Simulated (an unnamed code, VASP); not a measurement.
# CsPbBr3 in two plane-wave programs, part 2 of 2

Aim: how closely do two programs agree when they are given the same cell, functional and k mesh? The cell is taken from a series of runs on this material, whose earlier steps may have relaxed, scaled, displaced or heated it; both programs get it as it stands.

VASP 6.6.1 and the unnamed code.

So far. Step 2 (VASP: single point, HSE06): The run ends at a pressure of -0.99 GPa.

### Step 3. The unnamed code: single point, HSE06

Level of this step: the unnamed code beside VASP: Kohn-Sham DFT, plane waves, HSE06 (unnamed code).

The unnamed code runs on its PAW soft_1 files.

The same cell, functional and mesh now go to the unnamed code, which takes its cutoff from its data sets.

Input file input.yaml:

```yaml
crystal:
  lattice:
    - [6.1865760528, 0.0, 0.0]
    - [0.0, 6.1865760528, 0.0]
    - [0.0, 0.0, 6.1865760528]
  atoms:
    - { symbol: Cs, position: [0.0, 0.0, 0.0] }
    - { symbol: Pb, position: [0.5, 0.5, 0.5] }
    - { symbol: Br, position: [0.5, 0.5, 0.0] }
    - { symbol: Br, position: [0.5, 0.0, 0.5] }
    - { symbol: Br, position: [0.0, 0.5, 0.5] }
kpoints:
  mp_grid: { grid: [2, 2, 2] }
  band_path:
    path: [[0.0, 0.0, 0.0], [0.0, 0.5, 0.0], [0.5, 0.5, 0.0], [0.5, 0.5, 0.5]]
    npoints: 1
hamiltonian:
  xc: hse06
  pseudopotentials: { kind: paw, paw: { folder: soft_1 } }
scf:
  occupations: { method: fixed }
  n_extra_bands: 5
output:
  eigenvalues: true
  write_density: true
  write_potential: true
  elf: true
  volumetric_format: npy
```

Command:

```sh
> dft run input.yaml --threads 3 --pin off --max-ram 92160MiB --backend cuda --events-out ev --progress --plain --runs-dir out --devices 1 --max-vram 13GiB
```

Numbers of over 12 decimals in the logs are rounded to 6 here.

What it wrote:

```text
scf.n_extra_bands = 5 over 22 filled bands (N_el = 44.0): the run solves 27 bands
GPUs: using 1 of 1 available (devices: 1).
Engine: dft, x86_64-unknown-linux-gnu
Pseudopotentials: kind: paw
Pseudopotential: Cs, paw, valence charge 9, recommended cutoff 420 eV (normal), soft_1/Cs.paw
Pseudopotential: Pb, paw, valence charge 14, recommended cutoff 420 eV (normal), soft_1/Pb.paw
Pseudopotential: Br, paw, valence charge 7, recommended cutoff 420 eV (normal), soft_1/Br.paw
Functional definition: HSE06
  parameter a = 0.25
  parameter omega = 0.11/bohr
  exchange = pbe_x - a*pbe_x_sr(omega) + a*exact_x_sr(omega)
  correlation = pbe_c
davidson cushion auto → on  (no smearing: the cushion is to keep the highest requested band from converging to the state above it; pin scf.eigensolver.cushion to override)
concurrent solve slots: 2 of 3 are kept, ahead of what memory takes: no pass of the eigensolver takes more rounds on 2
device memory: the entry about to start is reckoned to put 1.6 GiB on a device that reports 40.6 GiB free (of which the cap on the GPU budget leaves the run 13.0 GiB)
GPU FFT provider: cuFFT
GPU libraries: cuBLAS 13.8.2, cuFFT 12.4.0, cuSOLVER 12.3.4
Crystal: 5 atoms, lattice volume = 236.783 Å³
Basis set: ecut = 420 eV, 4625 PW (Γ)
Bands: 27, of which v1, the nominal top of the filled ones, is band 22 counted from 1 (21 counted from 0)
Symmetry: 48 space group operations
Space group: Pm-3m (ITA 221), of the structure as read, at distance tolerance 6.2e-5 Å
k-points: 4 of 8
Non-local potential: Cs, projectors of the file, l = 0: 3, l = 1: 2, l = 2: 2, l = 3: 2
Non-local potential: Pb, projectors of the file, l = 0: 2, l = 1: 2, l = 2: 2, l = 3: 1
Non-local potential: Br, projectors of the file, l = 0: 2, l = 1: 2, l = 2: 2
PAW form: soft (Blöchl's): semilocal exchange-correlation on the pseudo side does not see the compensation charge
PAW frozen core: Cs, regenerated for the run's functional, and the local potential with it (the file was generated under x = pbe(κ = 0.804, μ = 0.219515), c = pbe(β = 0.066725))
PAW frozen core: Pb, regenerated for the run's functional, and the local potential with it (the file was generated under x = pbe(κ = 0.804, μ = 0.219515), c = pbe(β = 0.066725))
PAW frozen core: Br, regenerated for the run's functional, and the local potential with it (the file was generated under x = pbe(κ = 0.804, μ = 0.219515), c = pbe(β = 0.066725))
PAW one-centre angular grid: Cs, 194 points (default); XC on 96 Gauss nodes
PAW one-centre angular grid: Pb, 590 points (default); XC on 64 Gauss nodes
PAW one-centre angular grid: Br, 110 points (default); XC on 64 Gauss nodes
Initial density: superposition of atomic densities (chi_scale 0.1, normalization cell, long waves kept (reshape's long-wave potential 0.01 eV rms))
Initial wavefunctions: pseudopotential atomic-orbital guess
GPU buffer pool allocated for 91125 grid points (all kernels)
GPU transforms: local potential and band sums: pruned to the plane-wave sphere, on 45×45×45
Functional: x = pbe(κ = 0.804, μ = 0.219515), c = pbe(β = 0.066725), warm-up for x = pbe(κ = 0.804, μ = 0.219515) + 0.25 (exact − pbe) at short range (hse, ω = 0.207870 Å⁻¹), c = pbe(β = 0.066725); HSE06 as pw.x's `hse` composes it (authors' and Libxc's form: `xc: wpbeh`)
SCF iter   1: F=—  HF=-25936.267836 eV  |F-HF|=—  |Δ(HF+E_count)|=         —  Δρ=1.76e-2  dr2=2.03e0  ethr=1.00e-1  ⟨swp⟩=6.0  Hψ=304  notcnv=0
preconditioner: auto → none  [insulator: Δε(μ)=2.075 eV  Ē_g=12.176 eV  n_scr=32 (ndim 8)  ℏωp=15.6 eV  f_vac=0.030]
SCF iter   2: F=—  HF=-25935.359192 eV  |F-HF|=—  |Δ(HF+E_count)|=   9.09e-1  Δρ=7.23e-3  dr2=2.03e-1  ethr=4.62e-3  ⟨swp⟩=6.0  Hψ=315  notcnv=0  defer=2
iter 3 solved again at ethr=3.70e-5 eV; its pass at ethr=4.62e-4 eV (dr2=1.63e-2 eV) is discarded
SCF iter   3: F=—  HF=-25935.308714 eV  |F-HF|=—  |Δ(HF+E_count)|=   5.05e-2  Δρ=2.41e-3  dr2=1.65e-2  ethr=3.70e-5  ⟨swp⟩=7.8  Hψ=610  notcnv=0  defer=5
SCF iter   4: F=—  HF=-25935.307908 eV  |F-HF|=—  |Δ(HF+E_count)|=   8.07e-4  Δρ=9.51e-4  dr2=1.54e-3  ethr=3.70e-5  ⟨swp⟩=5.0  Hψ=309  notcnv=0  defer=1
SCF iter   5: F=-25935.308718 eV  HF=-25935.308678 eV  |F-HF|=4.01e-5  |Δ(HF+E_count)|=   7.71e-4  Δρ=3.89e-4  dr2=2.92e-4  ethr=3.50e-6  ⟨swp⟩=5.0  Hψ=291  notcnv=0  defer=2
SCF 1 stopped early in 5 iterations: F = -25935.308718 eV  dr2 = 2.92e-4
  greatest PAW one-centre occupation: 0.982 electrons in one spin orbital (limit 2), on the Pb atom at site 1 (counted from 0), in its partial waves of l = 2
concurrent solve slots: 2 of 3 are kept, ahead of what memory takes: no pass of the eigensolver takes more rounds on 2
device memory: the entry about to start is reckoned to put 2.1 GiB on a device that reports 40.6 GiB free (of which the cap on the GPU budget leaves the run 13.0 GiB)
GPU FFT provider: cuFFT
GPU libraries: cuBLAS 13.8.2, cuFFT 12.4.0, cuSOLVER 12.3.4
Initial density: handed on by an earlier stage of this run
Initial wavefunctions: those handed on with the density
GPU buffer pool allocated for 91125 grid points (all kernels)
GPU transforms: local potential and band sums: pruned to the plane-wave sphere, on 45×45×45
Functional: x = pbe(κ = 0.804, μ = 0.219515) + 0.25 (exact − pbe) at short range (hse, ω = 0.207870 Å⁻¹), c = pbe(β = 0.066725); HSE06 as pw.x's `hse` composes it (authors' and Libxc's form: `xc: wpbeh`)
Exchange kernel: α = 0.2500, screened, ω = 0.2079 Å⁻¹, Wigner–Seitz truncation, v(0) = 988.5094 eV·Å³, q-mesh 2×2×2, nearest image of the exchange supercell L = 12.37 Å, pair-density grid 30×30×30, without the augmentation charges, whose exchange is taken in its separable form by FFT convolution over the k-point mesh (sized by the pseudopotential files, 45×45×45 at the most), smooth part of the exact exchange by density-matrix convolution in up to 1.89 GiB of GPU memory as planned if the GPU has room (build and FFT work areas not counted)
Frozen-core exchange: fock
SCF iter   1: F=—  HF=-25949.520544 eV  |F-HF|=—  |Δ(HF+E_count)|=         —  Δρ=3.55e-3  dr2=3.39e-2  ethr=6.64e-6  ⟨swp⟩=8.0  Hψ=540  notcnv=0
preconditioner: auto → none  [insulator: Δε(μ)=2.784 eV  Ē_g=9.036 eV  n_scr=32 (ndim 8)  ℏωp=12.3 eV  f_vac=0.097]
SCF iter   2: F=—  HF=-25949.508619 eV  |F-HF|=—  |Δ(HF+E_count)|=   1.19e-2  Δρ=1.17e-3  dr2=3.10e-3  ethr=6.64e-6  ⟨swp⟩=4.0  Hψ=351  notcnv=0
SCF iter   3: F=—  HF=-25949.516233 eV  |F-HF|=—  |Δ(HF+E_count)|=   7.61e-3  Δρ=5.45e-4  dr2=7.33e-4  ethr=4.66e-6  ⟨swp⟩=4.0  Hψ=306  notcnv=0
SCF iter   4: F=—  HF=-25949.515952 eV  |F-HF|=—  |Δ(HF+E_count)|=   2.81e-4  Δρ=9.59e-5  dr2=2.98e-5  ethr=1.53e-6  ⟨swp⟩=3.0  Hψ=254  notcnv=0
SCF iter   5: F=-25949.516013 eV  HF=-25949.516015 eV  |F-HF|=2.20e-6  |Δ(HF+E_count)|=   6.35e-5  Δρ=3.02e-5  dr2=4.28e-6  ethr=4.65e-8  ⟨swp⟩=5.0  Hψ=356  notcnv=0
SCF 2 stopped early in 5 iterations: F = -25949.516013 eV  dr2 = 4.28e-6
  greatest PAW one-centre occupation: 0.983 electrons in one spin orbital (limit 2), on the Pb atom at site 1 (counted from 0), in its partial waves of l = 2
hybrid outer 1: dexx = +9.603e-3 eV, tail = 3.19e-5 eV
GPU FFT provider: cuFFT
GPU libraries: cuBLAS 13.8.2, cuFFT 12.4.0, cuSOLVER 12.3.4
GPU buffer pool allocated for 91125 grid points (all kernels)
GPU transforms: local potential and band sums: pruned to the plane-wave sphere, on 45×45×45
Exchange kernel: α = 0.2500, screened, ω = 0.2079 Å⁻¹, Wigner–Seitz truncation, v(0) = 988.5094 eV·Å³, q-mesh 2×2×2, nearest image of the exchange supercell L = 12.37 Å, pair-density grid 30×30×30, without the augmentation charges, whose exchange is taken in its separable form by FFT convolution over the k-point mesh (sized by the pseudopotential files, 45×45×45 at the most), smooth part of the exact exchange by density-matrix convolution in up to 1.89 GiB of GPU memory as planned if the GPU has room (build and FFT work areas not counted)
Frozen-core exchange: fock
SCF iter   1: F=—  HF=-25949.516229 eV  |F-HF|=—  |Δ(HF+E_count)|=         —  Δρ=2.16e-5  dr2=7.67e-7  ethr=3.63e-7  ⟨swp⟩=3.0  Hψ=256  notcnv=0
preconditioner: auto → none  [insulator: Δε(μ)=2.749 eV  Ē_g=9.015 eV  n_scr=32 (ndim 8)  ℏωp=12.3 eV  f_vac=0.114]
SCF iter   2: F=—  HF=-25949.516229 eV  |F-HF|=—  |Δ(HF+E_count)|=   4.39e-7  Δρ=1.14e-5  dr2=1.54e-7  ethr=1.25e-9  ⟨swp⟩=5.8  Hψ=404  notcnv=0
iter 3 solved again at ethr=2.11e-11 eV; its pass at ethr=2.56e-10 eV (dr2=9.27e-9 eV) is discarded
SCF iter   3: F=-25949.516229 eV  HF=-25949.516229 eV  |F-HF|=4.00e-11  |Δ(HF+E_count)|=   1.62e-8  Δρ=2.79e-6  dr2=4.62e-8  ethr=2.11e-11  ⟨swp⟩=3.8  Hψ=542  notcnv=0
SCF 3 converged in 3 iterations: F = -25949.516229 eV  dr2 = 4.62e-8
hybrid outer 2: dexx = +3.903e-7 eV, tail = 1.02e-7 eV, Δε = 2.39e-3 eV (about 1.55e-4 eV left of the loop's levels)
device memory: the entry about to start is reckoned to put 0.9 GiB on a device that reports 40.6 GiB free (of which the cap on the GPU budget leaves the run 13.0 GiB)
NSCF: frozen V_eff on 4 k-points
hybrid SCF converged: 2 outer / 8 inner (+5 warm-up), last move |dexx| = 3.90e-7 eV, tail = 1.02e-7 eV
Stability not checked: this state was not tested for a lower state beside it, because the functional holds exact exchange (a hybrid, or Hartree-Fock), whose exchange loop this test does not read (fock_operator; see scf.lower_state_search)
Free energy (F): -25949.516230 eV
Frozen-core exchange: fock
Harris-Foulkes:  -25949.516230 eV  (|F-HF|=4.00e-11)
Internal energy: -25949.516230 eV  (E = F + TS)
E sigma→0 (E₀):  -25949.516230 eV
Fermi energy:    1.323397 eV
--- Per-component energies (eV) ---
  E_band       = -353.239083
  E_kinetic    = 825.882379
  E_local      = -2725.313450  (includes V_loc(G=0)·N_el)
  E_nonlocal   = 481.101965
  E_hartree    = 1007.350029
  E_xc         = -776.933728
  E_vxc        = -482.196579  (∫ρ·V_xc dr)
  E_exx        = -86.879543  (= α·E_x^exact, valence–valence)
  E_paw        = -22517.361172  (= ΣΔE_a)
  E_vpaw       = -293.653458  (= ΣTr[D̂ρ^β])
  E_aug_tail   = -0.000015  (compensation charges beyond the density's cutoff)
  E_ewald      = -2156.445986
  E_core_change = -0.916710  (= ΣΔE_core)
  E_smearing   = -0.000000  (= −TS)
  E_closure    = -0.000000  (closes the sum)
  Σ components = -25949.516230   (vs F -25949.516230, Δ=-3.64e-12)
--- Band table (eV) ---
  k-point 0: bands = [... 18 lower, -0.1356, -0.0561, -0.0561, -0.0561, 5.7978, 7.1577, 7.1577, 7.8656, ... 1 higher]
  k-point 1: bands = [... 18 lower, -0.2157, -0.1221, -0.1221, 0.2540, 4.8672, 7.1461, 7.4347, 7.4347, ... 1 higher]
  k-point 2: bands = [... 18 lower, -0.3052, -0.3052, 0.2506, 0.8007, 4.4907, 4.4907, 7.0887, 8.0263, ... 1 higher]
  k-point 3: bands = [... 18 lower, 0.2578, 0.2578, 0.2578, 1.3234, 4.0726, 4.0726, 4.0726, 7.3107, ... 1 higher]
```

Elapsed: 16 s, on 1 × NVIDIA H100 80GB HBM3 (shared by up to 6 runs) with 3 threads of AMD EPYC 7R13 (Zen 3), shared host; peak memory 1.1 GiB.

### Step 4. Side by side

Known differences besides the potentials themselves: exact exchange at q = 0 is treated differently, which shows on coarse meshes; VASP keeps PBE cores, the unnamed code makes them for the functional; fixed occupations in the unnamed code, narrow Gaussian smearing in VASP; the cutoff is 420 eV in the unnamed code and 400 eV in VASP; VASP takes a coarser grid for exact exchange (PRECFOCK = Fast). Total energies have different zeros and are not compared.

The two programs side by side:

```tsv
quantity	unnamed code	VASP	difference
gap on the k mesh (eV)	2.749	2.755	-0.006
```

A gap on the mesh is an upper bound, since the band edges may lie between its points; neither run holds spin-orbit coupling, which can move the band edges of a compound of Pb.

### Step 5. Summary of results

```json
{"difference in gap on the k mesh (single point, HSE06)": "-0.0062 eV"}
```

What this shows: The difference in gap on the k mesh is -0.0062 eV (single point, HSE06), within the 0.08 eV picked in this series as the mark of a large difference. Such differences can come from data sets, numerical settings and the points named under the comparisons, not from the functional's error against experiment.

[Lines on the potential files, build, host, timing and source positions are cut from VASP's logs without a mark.]

[Logs are printed without paths, hosts, clocks, repeated set-up lines and the standing remarks that a program may print on its own settings, such as how far it seeks lower states.]

[Hosts, paths, dates, database ids (printed as entryN), source tags and the programs' standing remarks are cut or masked in the printed files.]

[VASP runs that did not converge can be left out without a line of their own.]
